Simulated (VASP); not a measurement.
# AlN (F-43m) in VASP: single point with PBE

Aim: the single point of AlN with PBE.

Everything below comes from runs of VASP 6.6.1. Logs are shortened: lines on timing, memory, paths and dates and some standing lists are left out, and cuts for length are marked.

## 1. The cell of the first run

Symmetry: F-43m, No. 216, cubic system. The conventional cell has a = 4.403 Å, b = 4.403 Å, c = 4.403 Å, α = 90.00°, β = 90.00°, γ = 90.00°. Al (site symmetry -43m) is surrounded by 4 N at 1.91 Å. N (site symmetry -43m) has 4 Al at 1.91 Å as nearest neighbours.

Measurements of this composition are mostly on another form, of space group No. 186.

## 2. Single point, PBE (relaxed cell)

File INCAR:

```
SYSTEM = AlN
PREC = Accurate
ENCUT = 520
EDIFF = 1E-7
ISMEAR = 0
SIGMA = 0.01
LREAL = .FALSE.
LASPH = .TRUE.
NELM = 100
ALGO = Normal
ISIF = 2
LWAVE = .FALSE.
LCHARG = .FALSE.
GGA = PE
NBANDS = 11
LUSENCCL = .FALSE.
```

File KPOINTS:

```
Automatic mesh
0
G
  6 6 6
  0 0 0
```

File POSCAR:

```
AlN
1.0
    0.0000000000      2.2012558310      2.2012558310
    2.2012558310      0.0000000000      2.2012558310
    2.2012558310      2.2012558310      0.0000000000
Al N
1 1
Direct
    0.0000000000      0.0000000000      0.0000000000
    0.7500000000      0.7500000000      0.7500000000
```

Potentials or basis: VASP PAW PBE potentials, release 64 (Al, N).

On the command line:

```
$ cat potpaw_PBE.64/Al/POTCAR potpaw_PBE.64/N/POTCAR > POTCAR
$ mpirun -np 1 vasp_std > vasp.out
```

OUTCAR:

```text
SYSTEM = AlN
   PREC = Accurate
   ENCUT = 520
   EDIFF = 1E-7
   ISMEAR = 0
   LREAL = .FALSE.
   LASPH = .TRUE.
   NELM = 100
   ISIF = 2
   GGA = PE

 ion  position               nearest neighbor table
   1  0.000  0.000  0.000-   2 1.91   2 1.91   2 1.91   2 1.91
   2  0.750  0.750  0.750-   1 1.91   1 1.91   1 1.91   1 1.91

  LATTYP: Found a face centered cubic cell.
 ALAT       =     4.4025116620

  Lattice vectors:

 A1 = (   0.0000000000,   2.2012558310,   2.2012558310)
 A2 = (   2.2012558310,   0.0000000000,   2.2012558310)
 A3 = (   2.2012558310,   2.2012558310,   0.0000000000)

Analysis of symmetry for initial positions (statically):
=====================================================================
 Subroutine PRICEL returns:
 Original cell was already a primitive cell.

 Routine SETGRP: Setting up the symmetry group for a
 face centered cubic supercell.

 Subroutine GETGRP returns: Found 24 space group operations
 (whereof 24 operations were pure point group operations)
 out of a pool of 48 trial point group operations.

The static configuration has the point symmetry T_d .

Analysis of symmetry for dynamics (positions and initial velocities):
=====================================================================
 Subroutine PRICEL returns:
 Original cell was already a primitive cell.

 Routine SETGRP: Setting up the symmetry group for a
 face centered cubic supercell.

 Subroutine GETGRP returns: Found 24 space group operations
 (whereof 24 operations were pure point group operations)
 out of a pool of 48 trial point group operations.

The dynamic configuration has the point symmetry T_d .

 Subroutine INISYM returns: Found 24 space group operations
 (whereof 24 operations are pure point group operations),
 and found     1 'primitive' translations

----------------------------------------------------------------------------------------

                                     Primitive cell

  volume of cell :      21.3325

  direct lattice vectors                    reciprocal lattice vectors
     0.000000000  2.201255831  2.201255831    -0.227143067  0.227143067  0.227143067
     2.201255831  0.000000000  2.201255831     0.227143067 -0.227143067  0.227143067
     2.201255831  2.201255831  0.000000000     0.227143067  0.227143067 -0.227143067

  length of vectors
     3.113045850  3.113045850  3.113045850     0.393423332  0.393423332  0.393423332

  position of ions in fractional coordinates (direct lattice)
     0.000000000  0.000000000  0.000000000
     0.750000000  0.750000000  0.750000000

  ion indices of the primitive-cell ions
   primitive index   ion index
                 1           1
                 2           2

----------------------------------------------------------------------------------------

 KPOINTS: Automatic mesh

Automatic generation of k-mesh.
 Grid dimensions read from file:
 generate k-points for:    6    6    6

 Generating k-lattice:

  Cartesian coordinates                     Fractional coordinates (reciprocal lattice)
    -0.037857178  0.037857178  0.037857178     0.166666667  0.000000000  0.000000000
     0.037857178 -0.037857178  0.037857178     0.000000000  0.166666667  0.000000000
     0.037857178  0.037857178 -0.037857178     0.000000000  0.000000000  0.166666667

  Length of vectors
     0.065570555  0.065570555  0.065570555

  Shift w.r.t. Gamma in fractional coordinates (k-lattice)
     0.000000000  0.000000000  0.000000000

 Subroutine IBZKPT returns following result:
 ===========================================

 Found     16 irreducible k-points:

 Following reciprocal coordinates:
            Coordinates               Weight
  0.000000  0.000000  0.000000      1.000000
  0.166667  0.000000  0.000000      8.000000
  0.333333  0.000000  0.000000      8.000000
  0.500000  0.000000  0.000000      4.000000
  0.166667  0.166667  0.000000      6.000000
  0.333333  0.166667  0.000000     24.000000
[... 8 lines left out ...]
 -0.333333  0.333333  0.166667     24.000000
 -0.333333  0.500000  0.166667     12.000000
   k-points           NKPTS =     16   k-points in BZ     NKDIM =     16   number of bands    NBANDS=     11
   number of dos      NEDOS =    301   number of ions     NIONS =      2
   total plane-waves  NPLWV =  13824
   dimension x,y,z NGX =    24 NGY =   24 NGZ =   24
   dimension x,y,z NGXF=    48 NGYF=   48 NGZF=   48
   ions per type =               1   1
   NGX,Y,Z   is equivalent  to a cutoff of  12.82, 12.82, 12.82 a.u.
   NGXF,Y,Z  is equivalent  to a cutoff of  25.63, 25.63, 25.63 a.u.
 SYSTEM =  AlN
   PREC   = accura    normal or accurate (medium, high low for compatibility)
   ISTART =      0    job   : 0-new  1-cont  2-samecut
   ICHARG =      2    charge: 1-file 2-atom 10-const
   ISPIN  =      1    spin polarized calculation?
   LNONCOLLINEAR =      F non collinear calculations
   LSORBIT =      F    spin-orbit coupling
   LASPH  =      T    aspherical Exc in radial PAW
   ENCUT  =  520.0 eV  38.22 Ry    6.18 a.u.   5.79  5.79  5.79*2*pi/ulx,y,z
   NELM   =    100;   NELMIN=  2; NELMDL= -5     # of ELM steps
   EDIFF  = 0.1E-06   stopping-criterion for ELM
   LREAL  =      F    real-space projection
   EDIFFG = 0.1E-05   stopping-criterion for IOM
   NSW    =      0    number of steps for IOM
   IBRION =     -1    ionic relax: 0-MD 1-quasi-New 2-CG
   NFREE  =      0    steps in history (QN), initial steepest desc. (CG)
   ISIF   =      2    stress and relaxation
   ISYM   =      2    0-nonsym 1-usesym 2-fastsym
   POTIM  = 0.5000    time-step for ionic-motion
   TEBEG  =    0.0;   TEEND  =   0.0 temperature during run
   PSTRESS=    0.0 pullay stress
   NELECT =       8.0000    total number of electrons
   NUPDOWN=      -1.0000    fix difference up-down
   EMIN   =  10.00;   EMAX   =-10.00  energy-range for DOS
   EFERMI =   0.00;   METHOD = LEGACY
   ISMEAR =     0;   SIGMA  =   0.01  broadening in eV -4-tet -1-fermi 0-gaus
   EFERMI_NEDOS =   21; number of points for ismear=-14 and -15
   IALGO  =     38    algorithm
   IMIX   =      4    mixing-type and parameters
     AMIX     =   0.40;   BMIX     =  1.00
     AMIX_MAG =   1.60;   BMIX_MAG =  1.00
  volume/ion in A,a.u.               =      10.67        71.98
  Fermi-wavevector in a.u.,A,eV,Ry     =   1.180568  2.230950 18.962992  1.393741
  Thomas-Fermi vector in A             =   2.316858
   LORBIT       =      0    0 simple, 1 ext, 2 COOP (PROOUT), +10 PAW based schemes
   GGA     = PE    functional components
   LHFCALC =     F    Hartree Fock is set to
   AEXX    =    0.0000 exact exchange contribution
   IVDW    =     0    specifies the selected vdW correction
   LEPSILON=     F    determine dielectric tensor
   LRPA    =     F    only Hartree local field effects (RPA)
 non-spin polarized calculation
 Gauss-broadening in eV      SIGMA  =   0.01
  energy-cutoff  :      520.00
  volume of cell :       21.33
 maximum number of plane-waves:       589
   NGX = 11   NGY = 11   NGZ = 11

 number of electron       8.0000001 magnetization

 Free energy of the ion-electron system (eV)
  ---------------------------------------------------
  ext. energy  EPLUGINS =         0.00000000
  ---------------------------------------------------
  free energy    TOTEN  =       -14.84562451 eV

  energy without entropy =      -14.84562451  energy(sigma->0) =      -14.84562451

 E-fermi :   5.8409     XC(G=0): -10.8304

 val. band max:        5.7514011597   @ k =   0.0000   0.0000   0.0000
 cond. band min:       9.0549356978   @ k =   0.5000   0.5000   0.0000
 fundamental gap:      3.3035345380
 Fermi energy:         5.8409146213

 k-point     1 :       0.0000    0.0000    0.0000
  band No.  band energies     occupation
      1      -9.0942      2.00000
      2       5.7514      2.00000
      3       5.7514      2.00000
      4       5.7514      2.00000
      5       9.7389      0.00000
      6      18.0777      0.00000
      7      18.0777      0.00000
      8      18.0777      0.00000
      9      23.2497      0.00000
     10      23.2497      0.00000
     11      24.6062      0.00000

 k-point     2 :       0.1667    0.0000    0.0000
  band No.  band energies     occupation
      1      -8.7079      2.00000
      2       3.9098      2.00000
      3       5.6198      2.00000
      4       5.6198      2.00000
      5      11.1677      0.00000
      6      17.1721      0.00000
      7      18.2488      0.00000
      8      18.2488      0.00000
      9      21.4672      0.00000
     10      21.4672      0.00000
     11      23.1873      0.00000

 k-point     3 :       0.3333    0.0000    0.0000
  band No.  band energies     occupation
      1      -7.7535      2.00000
      2       1.2653      2.00000
      3       5.3822      2.00000
      4       5.3822      2.00000
      5      12.5552      0.00000
      6      15.9586      0.00000
      7      17.3151      0.00000
      8      17.3151      0.00000
      9      22.8191      0.00000
     10      23.0330      0.00000
     11      23.0330      0.00000

 k-point     4 :       0.5000    0.0000    0.0000
  band No.  band energies     occupation
      1      -7.1150      2.00000
      2      -0.0050      2.00000
      3       5.2742      2.00000
      4       5.2742      2.00000
      5      12.9158      0.00000
      6      15.4544      0.00000
      7      16.7480      0.00000
      8      16.7480      0.00000
      9      23.4280      0.00000
     10      25.5328      0.00000
     11      25.5328      0.00000
[... 127 lines left out ...]
 k-point    14 :       0.5000    0.3333    0.1667
  band No.  band energies     occupation
      1      -7.0765      2.00000
      2       1.4931      2.00000
      3       3.4698      2.00000
      4       4.5502      2.00000
      5      12.1046      0.00000
      6      16.0364      0.00000
      7      16.3748      0.00000
      8      19.0212      0.00000
      9      21.2328      0.00000
     10      25.4026      0.00000
     11      28.5065      0.00000

 k-point    15 :      -0.3333    0.3333    0.1667
  band No.  band energies     occupation
      1      -6.6343      2.00000
      2       1.1983      2.00000
      3       2.8616      2.00000
      4       4.1305      2.00000
      5      12.1786      0.00000
      6      15.6233      0.00000
      7      17.5629      0.00000
      8      18.6180      0.00000
      9      22.2716      0.00000
     10      24.0965      0.00000
     11      29.3849      0.00000

 k-point    16 :      -0.3333    0.5000    0.1667
  band No.  band energies     occupation
      1      -6.4617      2.00000
      2       1.4956      2.00000
      3       3.0178      2.00000
      4       3.2959      2.00000
      5      10.9523      0.00000
      6      15.8935      0.00000
      7      18.4803      0.00000
      8      18.4932      0.00000
      9      22.0165      0.00000
     10      25.6928      0.00000
     11      29.8415      0.00000

------------------------ aborting loop because EDIFF is reached ----------------------------------------

  FORCE on cell =-STRESS in cart. coord.  units (eV):
  Direction    XX          YY          ZZ          XY          YZ          ZX
  --------------------------------------------------------------------------------------
  -------------------------------------------------------------------------------------
  Total       -0.0247256     -0.0247256     -0.0247256      0.0000000      0.0000000      0.0000000
  in kB       -1.8570141     -1.8570141     -1.8570141      0.0000000      0.0000000      0.0000000
  external PRESSURE =      -1.8570141 kB  Pullay stress =       0.0000000 kB

 VOLUME and BASIS-vectors are now :
 -----------------------------------------------------------------------------
  energy-cutoff  :      520.00
  volume of cell :       21.33
      direct lattice vectors                 reciprocal lattice vectors
     0.000000000  2.201255831  2.201255831    -0.227143067  0.227143067  0.227143067
     2.201255831  0.000000000  2.201255831     0.227143067 -0.227143067  0.227143067
     2.201255831  2.201255831  0.000000000     0.227143067  0.227143067 -0.227143067

 POSITION                                       TOTAL-FORCE (eV/Angst)
 -----------------------------------------------------------------------------------
      0.00000      0.00000      0.00000         0.000000     -0.000000     -0.000000
      3.30188      3.30188      3.30188        -0.000000      0.000000      0.000000
 -----------------------------------------------------------------------------------
    total drift:                               -0.000000     -0.000000     -0.000000

  FREE ENERGIE OF THE ION-ELECTRON SYSTEM (eV)
  ---------------------------------------------------
  free  energy   TOTEN  =       -14.8456245100 eV

  energy  without entropy=      -14.8456245100  energy(sigma->0) =      -14.84562451
```

It took 6 s on 1 × NVIDIA H100 80GB with 1 thread of AMD EPYC 7R13 (Zen 3), shared host; peak memory 1.2 GiB.

What came out:

```yaml
Free_energy: -14.8456 eV
Pressure: -0.2 GPa
Band_gap_on_the_k_mesh: 3.30 eV, indirect (least direct gap 3.99 eV)
```

A k mesh can miss the band edges.
